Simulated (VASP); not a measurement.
# YSi2 (P6/mmm) in VASP: a series of runs

The runs below take YSi2 through single point, with PBEsol.

All numbers are computed with VASP 6.6.1; they aren't measurements. Logs are shortened: lines on timing, memory, paths and dates and some standing lists are left out, and cuts for length are marked.

## Step 1: The cell of the first run

Symmetry: P6/mmm, No. 191, hexagonal system. The conventional cell has a = 3.850 Å, b = 3.850 Å, c = 4.140 Å, α = 90.00°, β = 90.00°, γ = 120.00°. Within 4.2 Å of Y (site symmetry 6/mmm) lie 12 Si at 3.04 Å and 8 Y at 3.85 to 4.14 Å. Si (site symmetry -6m2) has 3 Si at 2.22 Å within 2.9 Å.

## Step 2: Single point, PBEsol

The input, INCAR:

```
SYSTEM = YSi2
ALGO     = Normal         ! electronic algorithm
EDIFF    = 1E-6           ! SCF threshold, eV
ENCUT    = 500            ! plane-wave cutoff, eV
GGA      = PS             ! functional
GGA_COMPAT= .False.      
ISIF     = 2              ! what is computed and relaxed
ISMEAR   = -1             ! smearing method
LASPH    = .True.         ! aspherical terms in the spheres
LCHARG   = .False.        ! write CHGCAR
LREAL    = .False.        ! projectors in reciprocal space
LWAVE    = .False.        ! write WAVECAR
NBANDS   = 16             ! bands
NELM     = 120            ! most SCF steps
PREC     = Accurate       ! precision mode
SIGMA    = 0.3            ! smearing width, eV
```

The input, KPOINTS:

```
k-points
0
Gamma
  4 4 3
  0 0 0
```

The input, POSCAR:

```
YSi2
1.0
    3.8500000000      0.0000000000      0.0000000000
   -1.9250000000      3.3342000000      0.0000000000
    0.0000000000      0.0000000000      4.1400000000
Y Si
1 2
Direct
    0.0000000000      0.0000000000      0.0000000000
    0.3333333333      0.6666666667      0.5000000000
    0.6666666667      0.3333333333      0.5000000000
```

Potentials or basis: VASP PAW PBE potentials, release 64 (Y_sv, Si).

Launch:

```console
cat potpaw_PBE.64/Y_sv/POTCAR potpaw_PBE.64/Si/POTCAR > POTCAR
mpirun -np 1 vasp_std > vasp.out
```

OUTCAR:

```text
SYSTEM = YSi2
   EDIFF = 1E-6
   ENCUT = 500
   GGA = PS
   ISIF = 2
   ISMEAR = -1
   LASPH = .True.
   LREAL = .False.
   NELM = 120
   PREC = Accurate

 ion  position               nearest neighbor table
   1  0.000  0.000  0.000-   2 3.04   3 3.04   2 3.04   3 3.04   3 3.04   3 3.04   2 3.04   2 3.04
                             3 3.04   3 3.04   2 3.04   2 3.04
   2  0.333  0.667  0.500-   3 2.22   3 2.22   3 2.22   1 3.04   1 3.04   1 3.04   1 3.04   1 3.04
                             1 3.04
   3  0.667  0.333  0.500-   2 2.22   2 2.22   2 2.22   1 3.04   1 3.04   1 3.04   1 3.04   1 3.04
                             1 3.04

  LATTYP: Found a hexagonal cell.
 ALAT       =     3.8500000000
 C/A-ratio  =     1.0753246753

  Lattice vectors:

 A1 = (   3.8500000000,   0.0000000000,   0.0000000000)
 A2 = (  -1.9250000000,   3.3342000000,   0.0000000000)
 A3 = (   0.0000000000,   0.0000000000,   4.1400000000)

Analysis of symmetry for initial positions (statically):
=====================================================================
 Subroutine PRICEL returns:
 Original cell was already a primitive cell.

 Routine SETGRP: Setting up the symmetry group for a
 hexagonal supercell.

 Subroutine GETGRP returns: Found 24 space group operations
 (whereof 24 operations were pure point group operations)
 out of a pool of 24 trial point group operations.

The static configuration has the point symmetry D_6h.

Analysis of symmetry for dynamics (positions and initial velocities):
=====================================================================
 Subroutine PRICEL returns:
 Original cell was already a primitive cell.

 Routine SETGRP: Setting up the symmetry group for a
 hexagonal supercell.

 Subroutine GETGRP returns: Found 24 space group operations
 (whereof 24 operations were pure point group operations)
 out of a pool of 24 trial point group operations.

The dynamic configuration has the point symmetry D_6h.

 Subroutine INISYM returns: Found 24 space group operations
 (whereof 24 operations are pure point group operations),
 and found     1 'primitive' translations

----------------------------------------------------------------------------------------

                                     Primitive cell

  volume of cell :      53.1438

  direct lattice vectors                    reciprocal lattice vectors
     3.850000000  0.000000000  0.000000000     0.259740260  0.149961010  0.000000000
    -1.925000000  3.334200000  0.000000000     0.000000000  0.299922020  0.000000000
     0.000000000  0.000000000  4.140000000     0.000000000  0.000000000  0.241545894

  length of vectors
     3.850000000  3.850001901  4.140000000     0.299922168  0.299922020  0.241545894

  position of ions in fractional coordinates (direct lattice)
     0.000000000  0.000000000  0.000000000
     0.333333333  0.666666667  0.500000000
     0.666666667  0.333333333  0.500000000

  ion indices of the primitive-cell ions
   primitive index   ion index
                 1           1
                 2           2
                 3           3

----------------------------------------------------------------------------------------

 KPOINTS: k-points

Automatic generation of k-mesh.
 Grid dimensions read from file:
 generate k-points for:    4    4    3

 Generating k-lattice:

  Cartesian coordinates                     Fractional coordinates (reciprocal lattice)
     0.064935065  0.037490253  0.000000000     0.250000000  0.000000000  0.000000000
     0.000000000  0.074980505  0.000000000     0.000000000  0.250000000  0.000000000
     0.000000000  0.000000000  0.080515298     0.000000000  0.000000000  0.333333333

  Length of vectors
     0.074980542  0.074980505  0.080515298

  Shift w.r.t. Gamma in fractional coordinates (k-lattice)
     0.000000000  0.000000000  0.000000000

 Subroutine IBZKPT returns following result:
 ===========================================

 Found      8 irreducible k-points:

 Following reciprocal coordinates:
            Coordinates               Weight
  0.000000  0.000000  0.000000      1.000000
  0.250000  0.000000  0.000000      6.000000
  0.500000  0.000000  0.000000      3.000000
  0.250000  0.250000  0.000000      6.000000
  0.000000  0.000000  0.333333      2.000000
  0.250000  0.000000  0.333333     12.000000
  0.500000  0.000000  0.333333      6.000000
  0.250000  0.250000  0.333333     12.000000
   k-points           NKPTS =      8   k-points in BZ     NKDIM =      8   number of bands    NBANDS=     16
   number of dos      NEDOS =    301   number of ions     NIONS =      3
   total plane-waves  NPLWV =  23520
   dimension x,y,z NGX =    28 NGY =   28 NGZ =   30
   dimension x,y,z NGXF=    56 NGYF=   56 NGZF=   60
   ions per type =               1   2
   NGX,Y,Z   is equivalent  to a cutoff of  12.09, 12.09, 12.05 a.u.
   NGXF,Y,Z  is equivalent  to a cutoff of  24.18, 24.18, 24.09 a.u.
 SYSTEM =  YSi2
   PREC   = accura    normal or accurate (medium, high low for compatibility)
   ISTART =      0    job   : 0-new  1-cont  2-samecut
   ICHARG =      2    charge: 1-file 2-atom 10-const
   ISPIN  =      1    spin polarized calculation?
   LNONCOLLINEAR =      F non collinear calculations
   LSORBIT =      F    spin-orbit coupling
   LASPH  =      T    aspherical Exc in radial PAW
   ENCUT  =  500.0 eV  36.75 Ry    6.06 a.u.   7.02  7.02  7.55*2*pi/ulx,y,z
   NELM   =    120;   NELMIN=  2; NELMDL= -5     # of ELM steps
   EDIFF  = 0.1E-05   stopping-criterion for ELM
   LREAL  =      F    real-space projection
   EDIFFG = 0.1E-04   stopping-criterion for IOM
   NSW    =      0    number of steps for IOM
   IBRION =     -1    ionic relax: 0-MD 1-quasi-New 2-CG
   NFREE  =      0    steps in history (QN), initial steepest desc. (CG)
   ISIF   =      2    stress and relaxation
   ISYM   =      2    0-nonsym 1-usesym 2-fastsym
   POTIM  = 0.5000    time-step for ionic-motion
   TEBEG  =    0.0;   TEEND  =   0.0 temperature during run
   PSTRESS=    0.0 pullay stress
   NELECT =      19.0000    total number of electrons
   NUPDOWN=      -1.0000    fix difference up-down
   EMIN   =  10.00;   EMAX   =-10.00  energy-range for DOS
   EFERMI =   0.00;   METHOD = LEGACY
   ISMEAR =    -1;   SIGMA  =   0.30  broadening in eV -4-tet -1-fermi 0-gaus
   EFERMI_NEDOS =   21; number of points for ismear=-14 and -15
   IALGO  =     38    algorithm
   IMIX   =      4    mixing-type and parameters
     AMIX     =   0.40;   BMIX     =  1.00
     AMIX_MAG =   1.60;   BMIX_MAG =  1.00
  volume/ion in A,a.u.               =      17.71       119.54
  Fermi-wavevector in a.u.,A,eV,Ry     =   1.161917  2.195705 18.368562  1.350051
  Thomas-Fermi vector in A             =   2.298484
   LORBIT       =      0    0 simple, 1 ext, 2 COOP (PROOUT), +10 PAW based schemes
   GGA     = PS    functional components
   LHFCALC =     F    Hartree Fock is set to
   AEXX    =    0.0000 exact exchange contribution
   IVDW    =     0    specifies the selected vdW correction
   LEPSILON=     F    determine dielectric tensor
   LRPA    =     F    only Hartree local field effects (RPA)
 non-spin polarized calculation
  energy-cutoff  :      500.00
  volume of cell :       53.14
 maximum number of plane-waves:      1366
 NGX is ok and might be reduce to    28
   NGX = 13   NGY = 13   NGZ = 15

 number of electron      19.0000000 magnetization

 Free energy of the ion-electron system (eV)
  ---------------------------------------------------
  ext. energy  EPLUGINS =         0.00000000
  ---------------------------------------------------
  free energy    TOTEN  =       -20.23332681 eV

  energy without entropy =      -19.87806161  energy(sigma->0) =      -20.05569421

 E-fermi :   7.7798     XC(G=0): -10.9524

 val. band max:        7.6050710226   @ k =   0.2500   0.2500   0.0000
 cond. band min:       7.8103447536   @ k =   0.0000   0.0000   0.0000
 fundamental gap:      0.2052737310
 Fermi energy:         7.7798114430

 k-point     1 :       0.0000    0.0000    0.0000
  band No.  band energies     occupation
      1     -34.7418      2.00000
      2     -14.8737      2.00000
      3     -14.7083      2.00000
      4     -14.7083      2.00000
      5      -5.1210      2.00000
      6       4.4097      1.99997
[... 8 lines left out ...]
     15      11.1043      0.00003
     16      11.1043      0.00003

 k-point     2 :       0.2500    0.0000    0.0000
  band No.  band energies     occupation
      1     -34.7316      2.00000
      2     -14.8573      2.00000
      3     -14.8485      2.00000
      4     -14.7407      2.00000
      5      -4.2678      2.00000
      6       1.5027      2.00000
[... 8 lines left out ...]
     15      11.7318      0.00000
     16      12.7837      0.00000

 k-point     3 :       0.5000    0.0000    0.0000
  band No.  band energies     occupation
      1     -34.7215      2.00000
      2     -14.9993      2.00000
      3     -14.8231      2.00000
      4     -14.7729      2.00000
      5      -2.3701      2.00000
      6      -1.4032      2.00000
[... 8 lines left out ...]
     15      12.0360      0.00000
     16      15.4443      0.00000

 k-point     4 :       0.2500    0.2500    0.0000
  band No.  band energies     occupation
      1     -34.7215      2.00000
      2     -14.9440      2.00000
      3     -14.8304      2.00000
      4     -14.8232      2.00000
      5      -2.7469      2.00000
      6      -0.3573      2.00000
[... 8 lines left out ...]
     15      12.6819      0.00000
     16      13.1696      0.00000

 k-point     5 :       0.0000    0.0000    0.3333
  band No.  band energies     occupation
      1     -34.7381      2.00000
      2     -15.0003      2.00000
      3     -14.6998      2.00000
      4     -14.6998      2.00000
      5      -4.4338      2.00000
      6       1.8468      2.00000
[... 8 lines left out ...]
     15      11.7371      0.00000
     16      13.9925      0.00000

 k-point     6 :       0.2500    0.0000    0.3333
  band No.  band energies     occupation
      1     -34.7281      2.00000
      2     -14.9579      2.00000
      3     -14.8381      2.00000
      4     -14.7311      2.00000
      5      -3.8255      2.00000
      6       1.6876      2.00000
[... 8 lines left out ...]
     15      12.4209      0.00000
     16      13.3275      0.00000

 k-point     7 :       0.5000    0.0000    0.3333
  band No.  band energies     occupation
      1     -34.7182      2.00000
      2     -14.9726      2.00000
      3     -14.9141      2.00000
      4     -14.7621      2.00000
      5      -2.6279      2.00000
      6      -0.7453      2.00000
[... 8 lines left out ...]
     15      12.5204      0.00000
     16      13.8849      0.00000

 k-point     8 :       0.2500    0.2500    0.3333
  band No.  band energies     occupation
      1     -34.7182      2.00000
      2     -14.9235      2.00000
      3     -14.9118      2.00000
      4     -14.8157      2.00000
      5      -2.6939      2.00000
      6      -0.3685      2.00000
[... 8 lines left out ...]
     15      12.1773      0.00000
     16      12.6793      0.00000

------------------------ aborting loop because EDIFF is reached ----------------------------------------

  FORCE on cell =-STRESS in cart. coord.  units (eV):
  Direction    XX          YY          ZZ          XY          YZ          ZX
  --------------------------------------------------------------------------------------
  -------------------------------------------------------------------------------------
  Total        4.6554275      4.6554337     -0.7138031      0.0000000      0.0000000      0.0000000
  in kB      140.3516219    140.3518067    -21.5197042      0.0000000      0.0000000      0.0000000
  external PRESSURE =      86.3945748 kB  Pullay stress =       0.0000000 kB

 VOLUME and BASIS-vectors are now :
 -----------------------------------------------------------------------------
  energy-cutoff  :      500.00
  volume of cell :       53.14
      direct lattice vectors                 reciprocal lattice vectors
     3.850000000  0.000000000  0.000000000     0.259740260  0.149961010  0.000000000
    -1.925000000  3.334200000  0.000000000     0.000000000  0.299922020  0.000000000
     0.000000000  0.000000000  4.140000000     0.000000000  0.000000000  0.241545894

 POSITION                                       TOTAL-FORCE (eV/Angst)
 -----------------------------------------------------------------------------------
      0.00000      0.00000      0.00000        -0.000000      0.000000     -0.000000
     -0.00000      2.22280      2.07000         0.000000      0.000000     -0.000000
      1.92500      1.11140      2.07000         0.000000     -0.000000      0.000000
 -----------------------------------------------------------------------------------
    total drift:                               -0.000000      0.000000      0.000000

  FREE ENERGIE OF THE ION-ELECTRON SYSTEM (eV)
  ---------------------------------------------------
  free  energy   TOTEN  =       -20.2333268064 eV

  energy  without entropy=      -19.8780616147  energy(sigma->0) =      -20.05569421
```

It took 5.3 s on 1 thread of AMD EPYC 9R45 (Zen 5), shared host; peak memory 0.14 GiB.

What came out:

```yaml
Free_energy: -20.2333 eV
Pressure: 8.6 GPa
Band_gap_on_the_k_mesh: zero (an odd number of electrons rules out a gap without spin polarisation)
```

Levels at points of the mesh, in eV from the Fermi level:
```
           k point  band 7  band 8  band 9  band 10  band 11  band 12
(0.00, 0.00, 0.00)   -3.37   -3.15   -2.04     0.03     1.17     1.17
(0.50, 0.00, 0.00)   -4.14   -3.33   -2.71     0.34     1.21     2.15
```

Caveat: the k points lie up to 0.51 Å⁻¹ apart, too coarse for converged energies and pressures of a metal; so wide a smearing shifts energies and pressures; the PAW data sets were made with another functional, which shifts forces and pressure a little; an odd number of electrons without spin polarisation forces a metal; a magnetic or distorted state may lie lower.

## Step 3: Single point, PBEsol

The input, INCAR:

```
SYSTEM = YSi2
  PREC = Accurate
  ENCUT = 500
  EDIFF = 1E-6
  ISMEAR = -1
  SIGMA = 0.2
  LREAL = .False.
  LASPH = .True.
  NELM = 120
  ALGO = Normal
  ISIF = 2
  LWAVE = .False.
  LCHARG = .False.
  GGA = PS
  NBANDS = 16
  GGA_COMPAT = .False.
```

The input, KPOINTS:

```
regular mesh
0
Gamma
  4 4 3
  0 0 0
```

POSCAR is that of step 2.

Potentials or basis: VASP PAW PBE potentials, release 64 (Y_sv, Si).

Launch:

```console
cat potpaw_PBE.64/Y_sv/POTCAR potpaw_PBE.64/Si/POTCAR > POTCAR
mpirun -np 1 vasp_std > vasp.out
```

Run time: 5.4 s. Hardware: 1 thread of AMD EPYC 9R45 (Zen 5), shared host; peak memory 0.14 GiB.

Results (log left out):

```
Free energy            : -20.1327 eV
Pressure               : 8.4 GPa
Band gap on the k mesh : zero (an odd number of electrons rules out a gap without spin polarisation)
```

Stress tensor (GPa, compression positive):
```
13.89  0.00  0.00
 0.00 13.89  0.00
 0.00  0.00 -2.71
```

Levels at points of the mesh, in eV from the Fermi level:
```tsv
k point	band 7	band 8	band 9	band 10	band 11	band 12
(0.00, 0.00, 0.00)	-3.37	-3.16	-2.05	0.02	1.17	1.17
(0.50, 0.00, 0.00)	-4.14	-3.34	-2.71	0.33	1.20	2.14
```

Caveat: the k points lie up to 0.51 Å⁻¹ apart, too coarse for converged energies and pressures of a metal; the PAW data sets were made with another functional, which shifts forces and pressure a little; an odd number of electrons without spin polarisation forces a metal; a magnetic or distorted state may lie lower.

## Step 4: Single point, PBEsol

The input, INCAR:

```
SYSTEM = YSi2
ALGO     = Normal         ! electronic algorithm
EDIFF    = 1E-6           ! SCF threshold, eV
ENCUT    = 500            ! plane-wave cutoff, eV
GGA      = PS             ! functional
GGA_COMPAT= .FALSE.      
ISIF     = 2              ! what is computed and relaxed
ISMEAR   = -1             ! smearing method
LASPH    = .TRUE.         ! aspherical terms in the spheres
LCHARG   = .FALSE.        ! write CHGCAR
LREAL    = .FALSE.        ! projectors in reciprocal space
LWAVE    = .FALSE.        ! write WAVECAR
NBANDS   = 16             ! bands
NELM     = 120            ! most SCF steps
PREC     = Accurate       ! precision mode
SIGMA    = 0.1            ! smearing width, eV
```

The input, KPOINTS:

```
k-points
0
G
  4 4 3
  0 0 0
```

POSCAR is that of step 3.

Launch:

```console
cat potpaw_PBE.64/Y_sv/POTCAR potpaw_PBE.64/Si/POTCAR > POTCAR
mpirun -np 1 vasp_std > vasp.out
```

Run time: 5.3 s. Hardware: 1 thread of AMD EPYC 9R45 (Zen 5), shared host; peak memory 0.14 GiB.

Results (log left out):

```
Free energy            : -20.0665 eV
Pressure               : 8.0 GPa
Band gap on the k mesh : zero (an odd number of electrons rules out a gap without spin polarisation)
```

Stress tensor (GPa, compression positive):
```
13.84  0.00  0.00
 0.00 13.84  0.00
 0.00  0.00 -3.62
```

Levels at points of the mesh, in eV from the Fermi level:
| k point | band 6 | band 7 | band 8 | band 9 | band 10 | band 11 | band 12 | band 13 |
| --- | --- | --- | --- | --- | --- | --- | --- | --- |
| (0.00, 0.00, 0.00) | -3.34 | -3.34 | -3.13 | -2.03 | 0.04 | 1.21 | 1.21 | 2.52 |
| (0.50, 0.00, 0.00) | -9.15 | -4.10 | -3.31 | -2.68 | 0.35 | 1.24 | 2.17 | 2.76 |

Caveat: the k points lie up to 0.51 Å⁻¹ apart, too coarse for converged energies and pressures of a metal; the PAW data sets were made with another functional, which shifts forces and pressure a little; an odd number of electrons without spin polarisation forces a metal; a magnetic or distorted state may lie lower.

## Step 5: Single point, PBEsol

The input, INCAR:

```
PREC = Accurate ; ENCUT = 500
EDIFF = 1E-6 ; ISMEAR = -1
SIGMA = 0.05 ; LREAL = F
LASPH = T ; NELM = 120
ALGO = Normal ; ISIF = 2
LWAVE = F ; LCHARG = T
GGA = PS ; LELF = T
LVHAR = T ; NBANDS = 16
GGA_COMPAT = F
```

The input, KPOINTS:

```
Automatic mesh
0
Gamma
  4 4 3
```

POSCAR is that of step 4.

Launch:

```console
cat potpaw_PBE.64/Y_sv/POTCAR potpaw_PBE.64/Si/POTCAR > POTCAR
mpirun -np 1 vasp_std > vasp.out
```

Run time: 5.6 s. Hardware: 1 thread of AMD EPYC 9R45 (Zen 5), shared host; peak memory 0.14 GiB.

The run converged. Its results:

- Free energy: -20.0475 eV
- Pressure: 7.7 GPa
- Band gap on the k mesh: zero (an odd number of electrons rules out a gap without spin polarisation)

Stress tensor (GPa, compression positive):
```
13.52  0.00  0.00
 0.00 13.52  0.00
 0.00  0.00 -3.82
```

Levels at points of the mesh, in eV from the Fermi level:
```
           k point  band 5  band 6  band 7  band 8  band 9  band 10  band 11  band 12  band 13  band 14
(0.00, 0.00, 0.00)  -12.81   -3.29   -3.29   -3.08   -1.97     0.10     1.28     1.28     2.58     2.58
(0.50, 0.00, 0.00)  -10.07   -9.09   -4.05   -3.26   -2.62     0.41     1.30     2.23     2.82     3.73
```

Caveat: the k points lie up to 0.51 Å⁻¹ apart, too coarse for converged energies and pressures of a metal; the PAW data sets were made with another functional, which shifts forces and pressure a little; an odd number of electrons without spin polarisation forces a metal; a magnetic or distorted state may lie lower.

## Step 6: The runs side by side

| smearing | gap on the mesh (eV) | pressure (GPa) |
| --- | --- | --- |
| fermi-dirac 0.3 eV | none | 8.6 |
| fermi-dirac 0.2 eV | none | 8.4 |
| fermi-dirac 0.1 eV | none | 8.0 |
| fermi-dirac 0.05 eV | none | 7.7 |

Alike in all rows: task single point; level PBEsol; potentials or basis VASP PAW PBE potentials, release 64 (Y_sv, Si); no spin polarisation; cell as given; k mesh 4 × 4 × 3; cutoff (eV) 500.

Caveats: all runs use coarse meshes; the PAW data sets were made with another functional, which shifts forces and pressure a little; an odd number of electrons without spin polarisation forces a metal; a magnetic or distorted state may lie lower; so wide a smearing shifts energies and pressures (at least some runs).

Total energies depend on the potentials used, so only differences within one code and one set of settings carry meaning.

The gap in the log of VASP goes by the Fermi energy; the results here count the filled bands.